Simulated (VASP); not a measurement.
# NaCl in VASP: single point with PBE

Aim: the single point of NaCl with PBE.

Program: VASP 6.6.1. These are calculated values, not measurements. Logs are shortened: lines on timing, memory, paths and dates and some standing lists are left out, and cuts for length are marked.

### Step 1. The cell of the first run

The cell holds a slab with vacuum, 24 atoms: a = 7.957 Å, b = 5.627 Å, c = 22.947 Å, α = 90.00°, β = 90.00°, γ = 90.00°.

### Step 2. Single point, PBE

Input file INCAR:

```
SYSTEM = NaCl
ALGO = Normal
EDIFF = 1E-6
ENCUT = 520
GGA = PE
ISIF = 2
ISMEAR = -1
LASPH = .TRUE.
LCHARG = .FALSE.
LREAL = Auto
LWAVE = .FALSE.
NBANDS = 102
NELM = 100
PREC = Accurate
SIGMA = 0.05
```

Input file KPOINTS:

```
k-points
0
G
  1 2 1
  0 0 0
```

Input file POSCAR:

```
NaCl
1.0
    7.9573550000      0.0000000000      0.0000000000
    0.0000000000      5.6267000000      0.0000000000
    0.0000000000      0.0000000000     22.9466940000
Na Cl
12 12
Direct
    0.0000000000      0.0000000000      0.0435792667
    0.7500000000      0.5000000000      0.1259419084
    0.2500000000      0.5000000000      0.1259419084
    0.5000000000      0.0000000000      0.0435792667
    0.5000000000      0.0000000000      0.2171384574
    0.2500000000      0.5000000000      0.3029711691
    0.7500000000      0.5000000000      0.3029711691
    0.0000000000      0.0000000000      0.2171384574
    0.0000000000      0.0000000000      0.3975041528
    0.7500000000      0.5000000000      0.4727718361
    0.2500000000      0.5000000000      0.4727718361
    0.5000000000      0.0000000000      0.3975041528
    0.2500000000      0.0000000000      0.1265536918
    0.5000000000      0.5000000000      0.0435792667
    0.0000000000      0.5000000000      0.0435792667
    0.7500000000      0.0000000000      0.1265536918
    0.7500000000      0.0000000000      0.3055359832
    0.0000000000      0.5000000000      0.2165415784
    0.5000000000      0.5000000000      0.2165415784
    0.2500000000      0.0000000000      0.3055359832
    0.2500000000      0.0000000000      0.4822177984
    0.5000000000      0.5000000000      0.3928966766
    0.0000000000      0.5000000000      0.3928966766
    0.7500000000      0.0000000000      0.4822177984
```

Potentials or basis: VASP PAW PBE potentials, release 64 (Na_pv, Cl).

Started as:

```bash
$ cat potpaw_PBE.64/Na_pv/POTCAR potpaw_PBE.64/Cl/POTCAR > POTCAR
$ mpirun -np 1 vasp_std > vasp.out
```

OUTCAR:

```text
SYSTEM = NaCl
   EDIFF = 1E-6
   ENCUT = 520
   GGA = PE
   ISIF = 2
   ISMEAR = -1
   LASPH = .TRUE.
   LREAL = Auto
   NELM = 100
   PREC = Accurate

 ion  position               nearest neighbor table
   1  0.000  0.000  0.044-
   2  0.750  0.500  0.126-
   3  0.250  0.500  0.126-
   4  0.500  0.000  0.044-
   5  0.500  0.000  0.217-
   6  0.250  0.500  0.303-
   7  0.750  0.500  0.303-
   8  0.000  0.000  0.217-
   9  0.000  0.000  0.398-
  10  0.750  0.500  0.473-  22 2.70  23 2.70
  11  0.250  0.500  0.473-  22 2.70  23 2.70
  12  0.500  0.000  0.398-
  13  0.250  0.000  0.127-
  14  0.500  0.500  0.044-
  15  0.000  0.500  0.044-
  16  0.750  0.000  0.127-
  17  0.750  0.000  0.306-
[... 15 lines left out ...]
 A1 = (   0.0000000000,  -5.6267000000,   0.0000000000)
 A2 = (   7.9573550000,   0.0000000000,   0.0000000000)
 A3 = (   0.0000000000,   0.0000000000,  22.9466940000)

Analysis of symmetry for initial positions (statically):
=====================================================================
 Subroutine PRICEL returns following result:

  LATTYP: Found a simple orthorhombic cell.
 ALAT       =     3.9786775000
 B/A-ratio  =     1.4142136426
 C/A-ratio  =     5.7674174396

  Lattice vectors:

 A1 = (   3.9786775000,   0.0000000000,   0.0000000000)
 A2 = (   0.0000000000,   5.6267000000,   0.0000000000)
 A3 = (   0.0000000000,   0.0000000000,  22.9466940000)

   2 primitive cells build up your supercell.

 Routine SETGRP: Setting up the symmetry group for a
 simple orthorhombic supercell.

 Subroutine GETGRP returns: Found  4 space group operations
 (whereof  4 operations were pure point group operations)
 out of a pool of  8 trial point group operations.

The static configuration has the point symmetry C_2v.

Analysis of symmetry for dynamics (positions and initial velocities):
=====================================================================
 Subroutine PRICEL returns following result:

  LATTYP: Found a simple orthorhombic cell.
 ALAT       =     3.9786775000
 B/A-ratio  =     1.4142136426
 C/A-ratio  =     5.7674174396

  Lattice vectors:

 A1 = (   3.9786775000,   0.0000000000,   0.0000000000)
 A2 = (   0.0000000000,   5.6267000000,   0.0000000000)
[... 114 lines left out ...]
   ISIF   =      2    stress and relaxation
   ISYM   =      2    0-nonsym 1-usesym 2-fastsym
   POTIM  = 0.5000    time-step for ionic-motion
   TEBEG  =    0.0;   TEEND  =   0.0 temperature during run
   PSTRESS=    0.0 pullay stress
   NELECT =     168.0000    total number of electrons
   NUPDOWN=      -1.0000    fix difference up-down
   EMIN   =  10.00;   EMAX   =-10.00  energy-range for DOS
   EFERMI =   0.00;   METHOD = LEGACY
   ISMEAR =    -1;   SIGMA  =   0.05  broadening in eV -4-tet -1-fermi 0-gaus
   EFERMI_NEDOS =   21; number of points for ismear=-14 and -15
   IALGO  =     38    algorithm
   IMIX   =      4    mixing-type and parameters
     AMIX     =   0.40;   BMIX     =  1.00
     AMIX_MAG =   1.60;   BMIX_MAG =  1.00
  volume/ion in A,a.u.               =      42.81       288.89
  Fermi-wavevector in a.u.,A,eV,Ry     =   0.895221  1.691723 10.903996  0.801421
  Thomas-Fermi vector in A             =   2.017526
   LORBIT       =      0    0 simple, 1 ext, 2 COOP (PROOUT), +10 PAW based schemes
   GGA     = PE    functional components
   LHFCALC =     F    Hartree Fock is set to
   AEXX    =    0.0000 exact exchange contribution
   IVDW    =     0    specifies the selected vdW correction
   LEPSILON=     F    determine dielectric tensor
   LRPA    =     F    only Hartree local field effects (RPA)
 non-spin polarized calculation
  energy-cutoff  :      520.00
  volume of cell :     1027.41
 maximum number of plane-waves:     27632
 NGX is ok and might be reduce to    60
   NGX = 29   NGY = 21   NGZ = 85

 number of electron     167.9999867 magnetization

 Free energy of the ion-electron system (eV)
  ---------------------------------------------------
  ext. energy  EPLUGINS =         0.00000000
  ---------------------------------------------------
  free energy    TOTEN  =       -78.94822270 eV

  energy without entropy =      -78.94822270  energy(sigma->0) =      -78.94822270

 E-fermi :  -1.6406     XC(G=0):  -4.7659

 val. band max:       -2.9317304382   @ k =   0.0000   0.0000   0.0000
 cond. band min:       1.2313379272   @ k =   0.0000   0.0000   0.0000
 fundamental gap:      4.1630683654
 Fermi energy:        -1.6405857581

 k-point     1 :       0.0000    0.0000    0.0000
  band No.  band energies     occupation
      1     -25.1003      2.00000
      2     -25.0994      2.00000
      3     -25.0968      2.00000
      4     -25.0883      2.00000
      5     -25.0258      2.00000
      6     -25.0249      2.00000
[... 88 lines left out ...]
     95       4.3187      0.00000
     96       4.4066      0.00000

 k-point     2 :       0.0000    0.5000    0.0000
  band No.  band energies     occupation
      1     -25.1003      2.00000
      2     -25.0994      2.00000
      3     -25.0968      2.00000
      4     -25.0883      2.00000
      5     -25.0275      2.00000
      6     -25.0266      2.00000
[... 88 lines left out ...]
     95       4.2891      0.00000
     96       4.3394      0.00000
 [bands above 96 left out]

------------------------ aborting loop because EDIFF is reached ----------------------------------------

  FORCE on cell =-STRESS in cart. coord.  units (eV):
  Direction    XX          YY          ZZ          XY          YZ          ZX
  --------------------------------------------------------------------------------------
  -------------------------------------------------------------------------------------
  Total        8.7906762     -3.9668355     -0.3686673      0.0000000      0.0000000      0.0000000
  in kB       13.7085098     -6.1860318     -0.5749136      0.0000000      0.0000000      0.0000000
  external PRESSURE =       2.3158548 kB  Pullay stress =       0.0000000 kB

 VOLUME and BASIS-vectors are now :
 -----------------------------------------------------------------------------
  energy-cutoff  :      520.00
  volume of cell :     1027.41
      direct lattice vectors                 reciprocal lattice vectors
     7.957355000  0.000000000  0.000000000     0.125669899  0.000000000  0.000000000
     0.000000000  5.626700000  0.000000000     0.000000000  0.177724066  0.000000000
     0.000000000  0.000000000 22.946694000     0.000000000  0.000000000  0.043579262

 POSITION                                       TOTAL-FORCE (eV/Angst)
 -----------------------------------------------------------------------------------
      0.00000      0.00000      1.00000         0.000000      0.000000      0.216105
      5.96802      2.81335      2.88995        -0.000000     -0.000000     -0.008004
      1.98934      2.81335      2.88995        -0.000000     -0.000000     -0.008004
      3.97868      0.00000      1.00000         0.000000      0.000000      0.216105
      3.97868      0.00000      4.98261        -0.000000      0.000000      0.021337
      1.98934      2.81335      6.95219        -0.000000      0.000000     -0.007441
[... 16 lines left out ...]
      0.00000      2.81335      9.01568        -0.000000      0.000000     -0.007630
      5.96802      0.00000     11.06530        -0.000000      0.000000     -0.017721
 -----------------------------------------------------------------------------------
    total drift:                                0.000000     -0.000000      0.001389

  FREE ENERGIE OF THE ION-ELECTRON SYSTEM (eV)
  ---------------------------------------------------
  free  energy   TOTEN  =       -78.9482227008 eV

  energy  without entropy=      -78.9482227007  energy(sigma->0) =      -78.94822270
```

OSZICAR:

```text
N       E                     dE             d eps       ncg     rms          rms(c)
DAV:   1     0.171823363173E+04    0.17182E+04   -0.76602E+04   488   0.146E+03
DAV:   2     0.165157867582E+03   -0.15531E+04   -0.15135E+04   510   0.364E+02
DAV:   3    -0.741079050063E+02   -0.23927E+03   -0.23838E+03   504   0.150E+02
[... 17 lines left out ...]
DAV:  21    -0.789482006177E+02   -0.24038E-04   -0.84646E-07   296   0.292E-03    0.134E-03
DAV:  22    -0.789482193904E+02   -0.18773E-04   -0.86737E-07   276   0.187E-03    0.113E-03
DAV:  23    -0.789482205669E+02   -0.11765E-05   -0.53403E-08   312   0.101E-03    0.650E-04
DAV:  24    -0.789482222522E+02   -0.16852E-05   -0.95424E-08   280   0.942E-04    0.103E-03
DAV:  25    -0.789482227008E+02   -0.44860E-06   -0.16399E-08   288   0.745E-04
   1 F= -.78948223E+02 E0= -.78948223E+02  d E =-.154679E-10
```

stdout:

```text
POSCAR found type information on POSCAR NaCl
 POSCAR found :  2 types and      24 ions
 scaLAPACK will be used
 LDA part: xc-table for (Slater+PW92), standard interpolation
 POSCAR, INCAR and KPOINTS ok, starting setup
 FFT: planning ... GRIDC
 FFT: planning ... GRID_SOFT
 FFT: planning ... GRID
 WAVECAR not read
 entering main loop
```

Run time: 6.6 min. Hardware: 1 thread of Intel Xeon Platinum 8375C at 2.90GHz (Ice Lake), shared host; peak memory 0.87 GiB.

Results:

```
Free energy            : -78.9482 eV
Largest force          : 0.216 eV/Å
Band gap on the k mesh : 4.16 eV
```

Forces in eV/Å, atoms in the order of the input:
```
Na   0.000  0.000  0.216
Na   0.000  0.000 -0.008
Na   0.000  0.000 -0.008
Na   0.000  0.000  0.216
Na   0.000  0.000  0.021
Na   0.000  0.000 -0.007
Na   0.000  0.000 -0.007
Na   0.000  0.000  0.021
Na   0.000  0.000  0.020
Na   0.000  0.000  0.008
Na   0.000  0.000  0.008
Na   0.000  0.000  0.020
Cl   0.000  0.000 -0.012
Cl   0.000  0.000 -0.200
Cl   0.000  0.000 -0.200
Cl   0.000  0.000 -0.012
Cl   0.000  0.000 -0.023
Cl   0.000  0.000  0.011
Cl   0.000  0.000  0.011
Cl   0.000  0.000 -0.023
Cl   0.000  0.000 -0.018
Cl   0.000  0.000 -0.008
Cl   0.000  0.000 -0.008
Cl   0.000  0.000 -0.018
```

Caveat: the k points lie up to 0.79 Å⁻¹ apart.
